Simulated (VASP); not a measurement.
# CuSn (P6_3/mmc) in VASP: electric field gradients with r2SCAN

Aim: the electric field gradients of CuSn with r2SCAN.

Program: VASP 6.6.1. These are calculated values, not measurements. Logs are shortened: lines on timing, memory, paths and dates and some standing lists are left out, and cuts for length are marked.

## (1) The cell of the first run

It takes space group P6_3/mmc (No. 194, hexagonal). The conventional cell has a = 4.138 Å, b = 4.138 Å, c = 5.023 Å, α = 90.00°, β = 90.00°, γ = 120.00°. Cu (site symmetry -3m) has 2 Cu at 2.51 Å and 6 Sn at 2.70 Å within 3.3 Å. Within 3.6 Å of Sn (site symmetry -6m2) lie 6 Cu at 2.70 Å and 6 Sn at 3.47 Å.

## (2) Electric field gradients, r2SCAN

POSCAR

```
CuSn
1.0
    4.1375279123      0.0000000000      0.0000000000
   -2.0687639561      3.5832042809      0.0000000000
    0.0000000000      0.0000000000      5.0227390500
Cu Sn
2 2
Direct
    0.0000000000      0.0000000000      0.0000000000
    0.0000000000      0.0000000000      0.5000000000
    0.3333333333      0.6666666667      0.2500000000
    0.6666666667      0.3333333333      0.7500000000
```

INCAR.step1

```
SYSTEM = CuSn
ALGO = Normal ; EDIFF = 1E-4
ENCUT = 520 ; GGA = PE
ISMEAR = -1 ; LASPH = .TRUE.
LCHARG = .FALSE. ; LREAL = .FALSE.
LWAVE = .TRUE. ; NBANDS = 33
NELM = 100 ; PREC = Accurate
SIGMA = 0.05
```

INCAR.step2

```
SYSTEM = CuSn
ALGO = Normal ; EDIFF = 1E-8
ENCUT = 520 ; ISIF = 2
ISMEAR = -1 ; ISTART = 1
LASPH = .TRUE. ; LCHARG = .FALSE.
LEFG = .TRUE. ; LMIXTAU = .TRUE.
LREAL = .FALSE. ; LWAVE = .FALSE.
METAGGA = R2SCAN ; NBANDS = 33
NELM = 100 ; PREC = Accurate
SIGMA = 0.05
```

KPOINTS

```
k-points
0
G
  9 9 7
  0 0 0
```

Potentials or basis: VASP PAW PBE potentials, release 64 (Cu, Sn_d).

The run is started by

```sh
> cat potpaw_PBE.64/Cu/POTCAR potpaw_PBE.64/Sn_d/POTCAR > POTCAR
> cp INCAR.step1 INCAR
> mpirun -np 1 vasp_std > vasp.out
> cp INCAR.step2 INCAR
> mpirun -np 1 vasp_std > vasp.out
```

OUTCAR:

```text
SYSTEM = CuSn
   EDIFF = 1E-8
   ENCUT = 520
   ISIF = 2
   ISMEAR = -1
   ISTART = 1
   LASPH = .TRUE.
   LREAL = .FALSE.
   METAGGA = R2SCAN
   NELM = 100
   PREC = Accurate

 ion  position               nearest neighbor table
   1  0.000  0.000  0.000-   2 2.51   2 2.51   4 2.70   3 2.70   3 2.70   4 2.70   4 2.70   3 2.70

   2  0.000  0.000  0.500-   1 2.51   1 2.51   4 2.70   3 2.70   3 2.70   4 2.70   4 2.70   3 2.70

   3  0.333  0.667  0.250-   1 2.70   2 2.70   1 2.70   2 2.70   1 2.70   2 2.70   4 3.47   4 3.47
                             4 3.47   4 3.47   4 3.47   4 3.47
   4  0.667  0.333  0.750-   1 2.70   2 2.70   1 2.70   2 2.70   1 2.70   2 2.70   3 3.47   3 3.47
                             3 3.47   3 3.47   3 3.47   3 3.47

  LATTYP: Found a hexagonal cell.
 ALAT       =     4.1375279123
 C/A-ratio  =     1.2139468679

  Lattice vectors:

 A1 = (   4.1375279123,   0.0000000000,   0.0000000000)
 A2 = (  -2.0687639561,   3.5832042809,   0.0000000000)
 A3 = (   0.0000000000,   0.0000000000,   5.0227390500)

Analysis of symmetry for initial positions (statically):
=====================================================================
 Subroutine PRICEL returns:
 Original cell was already a primitive cell.

 Routine SETGRP: Setting up the symmetry group for a
 hexagonal supercell.

 Subroutine GETGRP returns: Found 24 space group operations
 (whereof 12 operations were pure point group operations)
 out of a pool of 24 trial point group operations.

The static configuration has the point symmetry D_3d.
 The point group associated with its full space group is D_6h.

Analysis of symmetry for dynamics (positions and initial velocities):
=====================================================================
 Subroutine PRICEL returns:
 Original cell was already a primitive cell.

 Routine SETGRP: Setting up the symmetry group for a
 hexagonal supercell.

 Subroutine GETGRP returns: Found 24 space group operations
 (whereof 12 operations were pure point group operations)
 out of a pool of 24 trial point group operations.

The dynamic configuration has the point symmetry D_3d.
 The point group associated with its full space group is D_6h.

 Subroutine INISYM returns: Found 24 space group operations
 (whereof 12 operations are pure point group operations),
[... 139 lines left out ...]

 Free energy of the ion-electron system (eV)
  ---------------------------------------------------
  ext. energy  EPLUGINS =         0.00000000
  ---------------------------------------------------
  free energy    TOTEN  =       -71.12012813 eV

  energy without entropy =      -71.11523391  energy(sigma->0) =      -71.11768102

 E-fermi :   8.3476     XC(G=0): -12.2187

 val. band max:        8.3424510543   @ k =   0.2222  -0.0000   0.2857
 cond. band min:       8.4679171396   @ k =   0.3333   0.0000   0.4286
 fundamental gap:      0.1254660853
 Fermi energy:         8.3475600171

 k-point     1 :       0.0000    0.0000    0.0000
  band No.  band energies     occupation
      1     -13.8055      2.00000
      2     -13.8055      2.00000
      3     -13.7682      2.00000
      4     -13.7263      2.00000
      5     -13.7263      2.00000
      6     -13.7196      2.00000
[... 853 lines left out ...]
     32      16.3938      0.00000
     33      18.9823      0.00000

 [... further k-points ...]
[... 5 lines left out ...]
  --------------------------------------------------------------------------------------
  -------------------------------------------------------------------------------------
  Total        0.1491944      0.1491944     -0.1197939      0.0000000      0.0000000      0.0000000
  in kB        3.2100376      3.2100376     -2.5774621      0.0000000      0.0000000      0.0000000
  external PRESSURE =       1.2808710 kB  Pullay stress =       0.0000000 kB

 VOLUME and BASIS-vectors are now :
 -----------------------------------------------------------------------------
  energy-cutoff  :      520.00
  volume of cell :       74.47
      direct lattice vectors                 reciprocal lattice vectors
     4.137527912  0.000000000  0.000000000     0.241690212  0.139539909  0.000000000
    -2.068763956  3.583204281  0.000000000     0.000000000  0.279079818  0.000000000
     0.000000000  0.000000000  5.022739050     0.000000000  0.000000000  0.199094556

 POSITION                                       TOTAL-FORCE (eV/Angst)
 -----------------------------------------------------------------------------------
      0.00000      0.00000      0.00000        -0.000000     -0.000000     -0.000000
      0.00000      0.00000      2.51137         0.000000     -0.000000     -0.000000
     -0.00000      2.38880      1.25568        -0.000000      0.000000      0.000000
      2.06876      1.19440      3.76705         0.000000     -0.000000      0.000000
 -----------------------------------------------------------------------------------
    total drift:                                0.000000     -0.000000      0.000000

  FREE ENERGIE OF THE ION-ELECTRON SYSTEM (eV)
  ---------------------------------------------------
  free  energy   TOTEN  =       -71.1201281325 eV

  energy  without entropy=      -71.1152339080  energy(sigma->0) =      -71.11768102

 Electric field gradients (V/A^2)
---------------------------------------------------------------------
 ion       V_xx      V_yy      V_zz      V_xy      V_xz      V_yz
---------------------------------------------------------------------
   1      14.305    14.297   -28.602    -0.006    -0.000     0.000
   2      14.305    14.297   -28.602    -0.006     0.000    -0.000
   3     -36.978   -36.980    73.958    -0.002     0.000     0.000
   4     -36.978   -36.980    73.958    -0.002    -0.000     0.000
---------------------------------------------------------------------

 Electric field gradients after diagonalization (V/A^2)
 (convention: |V_zz| > |V_xx| > |V_yy|)
----------------------------------------------------------------------
 ion       V_xx      V_yy      V_zz     asymmetry (V_yy - V_xx)/ V_zz
----------------------------------------------------------------------
   1      14.308    14.293   -28.602       0.001
   2      14.308    14.293   -28.602       0.001
   3     -36.981   -36.977    73.958       0.000
   4     -36.981   -36.977    73.958       0.000
----------------------------------------------------------------------

           NMR quadrupolar parameters

 Cq : quadrupolar parameter    Cq=e*Q*V_zz/h
 eta: asymmetry parameters     (V_yy - V_xx)/ V_zz
 Q  : nuclear electric quadrupole moment in mb (millibarn)
----------------------------------------------------------------------
 ion       Cq(MHz)       eta       Q (mb)
----------------------------------------------------------------------
   1      -0.069       0.001       1.000
   2      -0.069       0.001       1.000
   3       0.179       0.000       1.000
   4       0.179       0.000       1.000
----------------------------------------------------------------------
```

OUTCAR.step1:

```text
SYSTEM = CuSn
   EDIFF = 1E-4
   ENCUT = 520
   GGA = PE
   ISMEAR = -1
   LASPH = .TRUE.
   LREAL = .FALSE.
   NELM = 100
[... 1097 lines left out ...]
      0.00000      0.00000      2.51137        -0.000000      0.000000      0.000000
     -0.00000      2.38880      1.25568        -0.000000     -0.000000      0.000000
      2.06876      1.19440      3.76705         0.000000      0.000000     -0.000000
 -----------------------------------------------------------------------------------
    total drift:                                0.000000     -0.000000      0.000000

  FREE ENERGIE OF THE ION-ELECTRON SYSTEM (eV)
  ---------------------------------------------------
  free  energy   TOTEN  =       -15.2291188491 eV

  energy  without entropy=      -15.2231898027  energy(sigma->0) =      -15.22615433
```

OSZICAR.step1:

```text
N       E                     dE             d eps       ncg     rms          rms(c)
DAV:   1     0.460939232413E+03    0.46094E+03   -0.23845E+04  3241   0.256E+03
DAV:   2     0.451100224111E+02   -0.41583E+03   -0.40193E+03  3168   0.541E+02
DAV:   3    -0.154302422444E+02   -0.60540E+02   -0.58836E+02  3604   0.202E+02
DAV:   4    -0.176047770535E+02   -0.21745E+01   -0.21667E+01  3828   0.441E+01
DAV:   5    -0.177101149551E+02   -0.10534E+00   -0.10533E+00  4867   0.959E+00    0.147E+01
DAV:   6    -0.188813948234E+02   -0.11713E+01   -0.39698E+01  4014   0.122E+02    0.114E+01
DAV:   7    -0.152910385360E+02    0.35904E+01   -0.10710E+01  3875   0.625E+01    0.225E+00
DAV:   8    -0.153001494325E+02   -0.91109E-02   -0.16199E+00  4552   0.198E+01    0.247E+00
DAV:   9    -0.152288339206E+02    0.71316E-01   -0.34252E-01  4467   0.102E+01    0.349E-01
DAV:  10    -0.152296121002E+02   -0.77818E-03   -0.12581E-02  4137   0.108E+00    0.251E-01
DAV:  11    -0.152290797712E+02    0.53233E-03   -0.18156E-03  4691   0.815E-01    0.533E-02
DAV:  12    -0.152291188491E+02   -0.39078E-04   -0.17897E-04  2612   0.109E-01
   1 F= -.15229119E+02 E0= -.15226154E+02  d E =-.592905E-02
```

It took 6.8 min on 1 thread of Intel Xeon Platinum 8259CL at 2.50GHz (Skylake/Cascade Lake), shared host; peak memory 0.27 GiB.

What came out:

| Property | Result |
| --- | --- |
| Free energy | -71.1201 eV |
| Pressure | 0.1 GPa |
| Band gap on the k mesh | zero (bands 25 and 26 overlap by 4.60 eV) |
| Largest electric field gradient by atom | Cu -28.6; Sn +74.0 V/Å² |

Electric field gradients, principal values (V/Å²):
```
atom    least   middle  greatest (by size)
1 Cu   14.293   14.308             -28.602
2 Cu   14.293   14.308             -28.602
3 Sn  -36.977  -36.981              73.958
4 Sn  -36.977  -36.981              73.958
```

Caveat: without QUAD_EFG the Cq values of the log hold for a quadrupole moment of 1 mb, not for the nuclei; the PAW data sets were made with another functional, which shifts forces and pressure a little; spin-orbit coupling is left out, which moves the levels of the heavy elements.

The gap in the log of VASP goes by the Fermi energy; the results here count the filled bands.